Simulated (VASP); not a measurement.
# HfRh3 (Pm-3m) in VASP: further runs, part 2 of 3

VASP 6.6.1. The steps go on from the part before.

## 3. Single point, PBEsol

This run uses another cell than the first one, of 14.96 Å³/atom.

File INCAR:

```
SYSTEM = HfRh3
ALGO = Normal
EDIFF = 1E-6
ENCUT = 520
GGA = PS
ISIF = 2
ISMEAR = 1
LASPH = .True.
LCHARG = .False.
LREAL = .False.
LWAVE = .False.
NBANDS = 36
NELM = 100
PREC = Accurate
SIGMA = 0.1
```

File KPOINTS:

```
k-points
0
Gamma
  6 6 6
  0 0 0
```

File POSCAR:

```
HfRh3
1.0
    3.9110000000      0.0000000000      0.0000000000
    0.0000000000      3.9110000000      0.0000000000
    0.0000000000      0.0000000000      3.9110000000
Hf Rh
1 3
Direct
    0.0000000000      0.0000000000      0.0000000000
    0.0000000000      0.5000000000      0.5000000000
    0.5000000000      0.0000000000      0.5000000000
    0.5000000000      0.5000000000      0.0000000000
```

Potentials or basis: VASP PAW PBE potentials, release 64 (Hf_pv, Rh_pv).

Started as:

```sh
cat potpaw_PBE.64/Hf_pv/POTCAR potpaw_PBE.64/Rh_pv/POTCAR > POTCAR
mpirun -np 1 vasp_std > vasp.out
```

OUTCAR:

```text
SYSTEM = HfRh3
   EDIFF = 1E-6
   ENCUT = 520
   GGA = PS
   ISIF = 2
   ISMEAR = 1
   LASPH = .True.
   LREAL = .False.
   NELM = 100
   PREC = Accurate

 ion  position               nearest neighbor table
   1  0.000  0.000  0.000-   2 2.77   3 2.77   4 2.77   2 2.77   3 2.77   2 2.77   4 2.77   2 2.77
                             3 2.77   4 2.77   3 2.77   4 2.77
   2  0.000  0.500  0.500-   1 2.77   3 2.77   4 2.77   1 2.77   4 2.77   1 2.77   3 2.77   1 2.77
                             3 2.77   4 2.77   4 2.77   3 2.77
   3  0.500  0.000  0.500-   1 2.77   2 2.77   4 2.77   1 2.77   4 2.77   2 2.77   4 2.77   4 2.77
                             1 2.77   2 2.77   1 2.77   2 2.77
   4  0.500  0.500  0.000-   1 2.77   2 2.77   3 2.77   2 2.77   3 2.77   1 2.77   3 2.77   3 2.77
                             1 2.77   2 2.77   2 2.77   1 2.77

  LATTYP: Found a simple cubic cell.
 ALAT       =     3.9110000000

  Lattice vectors:

 A1 = (   3.9110000000,   0.0000000000,   0.0000000000)
 A2 = (   0.0000000000,   3.9110000000,   0.0000000000)
 A3 = (   0.0000000000,   0.0000000000,   3.9110000000)

Analysis of symmetry for initial positions (statically):
=====================================================================
 Subroutine PRICEL returns:
 Original cell was already a primitive cell.

 Routine SETGRP: Setting up the symmetry group for a
 simple cubic supercell.

 Subroutine GETGRP returns: Found 48 space group operations
 (whereof 48 operations were pure point group operations)
 out of a pool of 48 trial point group operations.

The static configuration has the point symmetry O_h .

Analysis of symmetry for dynamics (positions and initial velocities):
=====================================================================
 Subroutine PRICEL returns:
 Original cell was already a primitive cell.

 Routine SETGRP: Setting up the symmetry group for a
 simple cubic supercell.

 Subroutine GETGRP returns: Found 48 space group operations
 (whereof 48 operations were pure point group operations)
 out of a pool of 48 trial point group operations.

The dynamic configuration has the point symmetry O_h .

 Subroutine INISYM returns: Found 48 space group operations
 (whereof 48 operations are pure point group operations),
 and found     1 'primitive' translations

----------------------------------------------------------------------------------------

                                     Primitive cell

  volume of cell :      59.8223

  direct lattice vectors                    reciprocal lattice vectors
     3.911000000  0.000000000  0.000000000     0.255689082  0.000000000  0.000000000
     0.000000000  3.911000000  0.000000000     0.000000000  0.255689082  0.000000000
     0.000000000  0.000000000  3.911000000     0.000000000  0.000000000  0.255689082

  length of vectors
     3.911000000  3.911000000  3.911000000     0.255689082  0.255689082  0.255689082

  position of ions in fractional coordinates (direct lattice)
     0.000000000  0.000000000  0.000000000
     0.000000000  0.500000000  0.500000000
     0.500000000  0.000000000  0.500000000
     0.500000000  0.500000000  0.000000000

  ion indices of the primitive-cell ions
[... 28 lines left out ...]
 ===========================================

 Found     20 irreducible k-points:

 Following reciprocal coordinates:
            Coordinates               Weight
  0.000000  0.000000  0.000000      1.000000
  0.166667  0.000000  0.000000      6.000000
  0.333333  0.000000  0.000000      6.000000
  0.500000  0.000000  0.000000      3.000000
  0.166667  0.166667  0.000000     12.000000
  0.333333  0.166667  0.000000     24.000000
[... 12 lines left out ...]
  0.500000  0.500000  0.333333      6.000000
  0.500000  0.500000  0.500000      1.000000
   k-points           NKPTS =     20   k-points in BZ     NKDIM =     20   number of bands    NBANDS=     36
   number of dos      NEDOS =    301   number of ions     NIONS =      4
   total plane-waves  NPLWV =  27000
   dimension x,y,z NGX =    30 NGY =   30 NGZ =   30
   dimension x,y,z NGXF=    60 NGYF=   60 NGZF=   60
   ions per type =               1   3
   NGX,Y,Z   is equivalent  to a cutoff of  12.75, 12.75, 12.75 a.u.
   NGXF,Y,Z  is equivalent  to a cutoff of  25.50, 25.50, 25.50 a.u.
 SYSTEM =  HfRh3
   PREC   = accura    normal or accurate (medium, high low for compatibility)
   ISTART =      0    job   : 0-new  1-cont  2-samecut
   ICHARG =      2    charge: 1-file 2-atom 10-const
   ISPIN  =      1    spin polarized calculation?
   LNONCOLLINEAR =      F non collinear calculations
   LSORBIT =      F    spin-orbit coupling
   LASPH  =      T    aspherical Exc in radial PAW
   ENCUT  =  520.0 eV  38.22 Ry    6.18 a.u.   7.27  7.27  7.27*2*pi/ulx,y,z
   NELM   =    100;   NELMIN=  2; NELMDL= -5     # of ELM steps
   EDIFF  = 0.1E-05   stopping-criterion for ELM
   LREAL  =      F    real-space projection
   EDIFFG = 0.1E-04   stopping-criterion for IOM
   NSW    =      0    number of steps for IOM
   IBRION =     -1    ionic relax: 0-MD 1-quasi-New 2-CG
   NFREE  =      0    steps in history (QN), initial steepest desc. (CG)
   ISIF   =      2    stress and relaxation
   ISYM   =      2    0-nonsym 1-usesym 2-fastsym
   POTIM  = 0.5000    time-step for ionic-motion
   TEBEG  =    0.0;   TEEND  =   0.0 temperature during run
   PSTRESS=    0.0 pullay stress
   NELECT =      55.0000    total number of electrons
   NUPDOWN=      -1.0000    fix difference up-down
   EMIN   =  10.00;   EMAX   =-10.00  energy-range for DOS
   EFERMI =   0.00;   METHOD = LEGACY
   ISMEAR =     1;   SIGMA  =   0.10  broadening in eV -4-tet -1-fermi 0-gaus
   EFERMI_NEDOS =   21; number of points for ismear=-14 and -15
   IALGO  =     38    algorithm
   IMIX   =      4    mixing-type and parameters
     AMIX     =   0.40;   BMIX     =  1.00
     AMIX_MAG =   1.60;   BMIX_MAG =  1.00
  volume/ion in A,a.u.               =      14.96       100.93
  Fermi-wavevector in a.u.,A,eV,Ry     =   1.591871  3.008200 34.477894  2.534054
  Thomas-Fermi vector in A             =   2.690344
   LORBIT       =      0    0 simple, 1 ext, 2 COOP (PROOUT), +10 PAW based schemes
   GGA     = PS    functional components
   LHFCALC =     F    Hartree Fock is set to
   AEXX    =    0.0000 exact exchange contribution
   IVDW    =     0    specifies the selected vdW correction
   LEPSILON=     F    determine dielectric tensor
   LRPA    =     F    only Hartree local field effects (RPA)
 non-spin polarized calculation
 Methfessel and Paxton  Order N= 1 SIGMA  =   0.10
  energy-cutoff  :      520.00
  volume of cell :       59.82
 maximum number of plane-waves:      1640
 NGX is ok and might be reduce to    30
   NGX = 15   NGY = 15   NGZ = 15

 number of electron      55.0000001 magnetization

 Free energy of the ion-electron system (eV)
  ---------------------------------------------------
  ext. energy  EPLUGINS =         0.00000000
  ---------------------------------------------------
  free energy    TOTEN  =       -37.90999386 eV

  energy without entropy =      -37.90664722  energy(sigma->0) =      -37.90887831

 E-fermi :   9.5640     XC(G=0): -13.6075

 val. band max:        9.5566441521   @ k =   0.3333   0.0000   0.0000
 cond. band min:       9.5789479459   @ k =   0.3333   0.1667   0.1667
 fundamental gap:      0.0223037938
 Fermi energy:         9.5639806073

 k-point     1 :       0.0000    0.0000    0.0000
  band No.  band energies     occupation
      1     -36.7045      2.00000
      2     -36.7045      2.00000
      3     -36.7045      2.00000
      4     -36.4883      2.00000
      5     -36.4883      2.00000
      6     -36.4883      2.00000
[... 769 lines left out ...]
     35      14.8588      0.00000
     36      14.8588      0.00000

------------------------ aborting loop because EDIFF is reached ----------------------------------------

  FORCE on cell =-STRESS in cart. coord.  units (eV):
  Direction    XX          YY          ZZ          XY          YZ          ZX
  --------------------------------------------------------------------------------------
  -------------------------------------------------------------------------------------
  Total       -1.4728686     -1.4728686     -1.4728686      0.0000000      0.0000000      0.0000000
  in kB      -39.4467407    -39.4467407    -39.4467407      0.0000000      0.0000000      0.0000000
  external PRESSURE =     -39.4467407 kB  Pullay stress =       0.0000000 kB

 VOLUME and BASIS-vectors are now :
 -----------------------------------------------------------------------------
  energy-cutoff  :      520.00
  volume of cell :       59.82
      direct lattice vectors                 reciprocal lattice vectors
     3.911000000  0.000000000  0.000000000     0.255689082  0.000000000  0.000000000
     0.000000000  3.911000000  0.000000000     0.000000000  0.255689082  0.000000000
     0.000000000  0.000000000  3.911000000     0.000000000  0.000000000  0.255689082

 POSITION                                       TOTAL-FORCE (eV/Angst)
 -----------------------------------------------------------------------------------
      0.00000      0.00000      0.00000         0.000000      0.000000      0.000000
      0.00000      1.95550      1.95550         0.000000      0.000000      0.000000
      1.95550      0.00000      1.95550         0.000000      0.000000      0.000000
      1.95550      1.95550      0.00000         0.000000      0.000000      0.000000
 -----------------------------------------------------------------------------------
    total drift:                                0.000000      0.000000     -0.000000

  FREE ENERGIE OF THE ION-ELECTRON SYSTEM (eV)
  ---------------------------------------------------
  free  energy   TOTEN  =       -37.9099938603 eV

  energy  without entropy=      -37.9066472154  energy(sigma->0) =      -37.90887831
```

stdout:

```text
POSCAR found type information on POSCAR HfRh
 POSCAR found :  2 types and       4 ions
 scaLAPACK will be used
 -----------------------------------------------------------------------------
|                                                                             |
|                                                                             |
|     You enforced a specific xc type in the INCAR file but a different       |
|     I HOPE YOU KNOW WHAT YOU ARE DOING!                                     |
|                                                                             |
 -----------------------------------------------------------------------------

 LDA part: xc-table for (Slater+PW92), standard interpolation
 POSCAR, INCAR and KPOINTS ok, starting setup
 FFT: planning ... GRIDC
 FFT: planning ... GRID_SOFT
 FFT: planning ... GRID
 WAVECAR not read
 entering main loop
```

Wall time 29 s (1 thread of Intel Xeon Platinum 8488C (Sapphire Rapids), shared host); peak memory 0.19 GiB.

What came out:

* Free energy: -37.9100 eV
* Pressure: -3.9 GPa
* Band gap on the k mesh: zero (an odd number of electrons rules out a gap without spin polarisation)

Caveat: the cell stands under tension; the PAW data sets were made with another functional, which shifts forces and pressure a little; spin-orbit coupling is left out, which moves the levels of the heavy elements.

[end of part 2 of 3]

The gap in the log of VASP goes by the Fermi energy; the results here count the filled bands.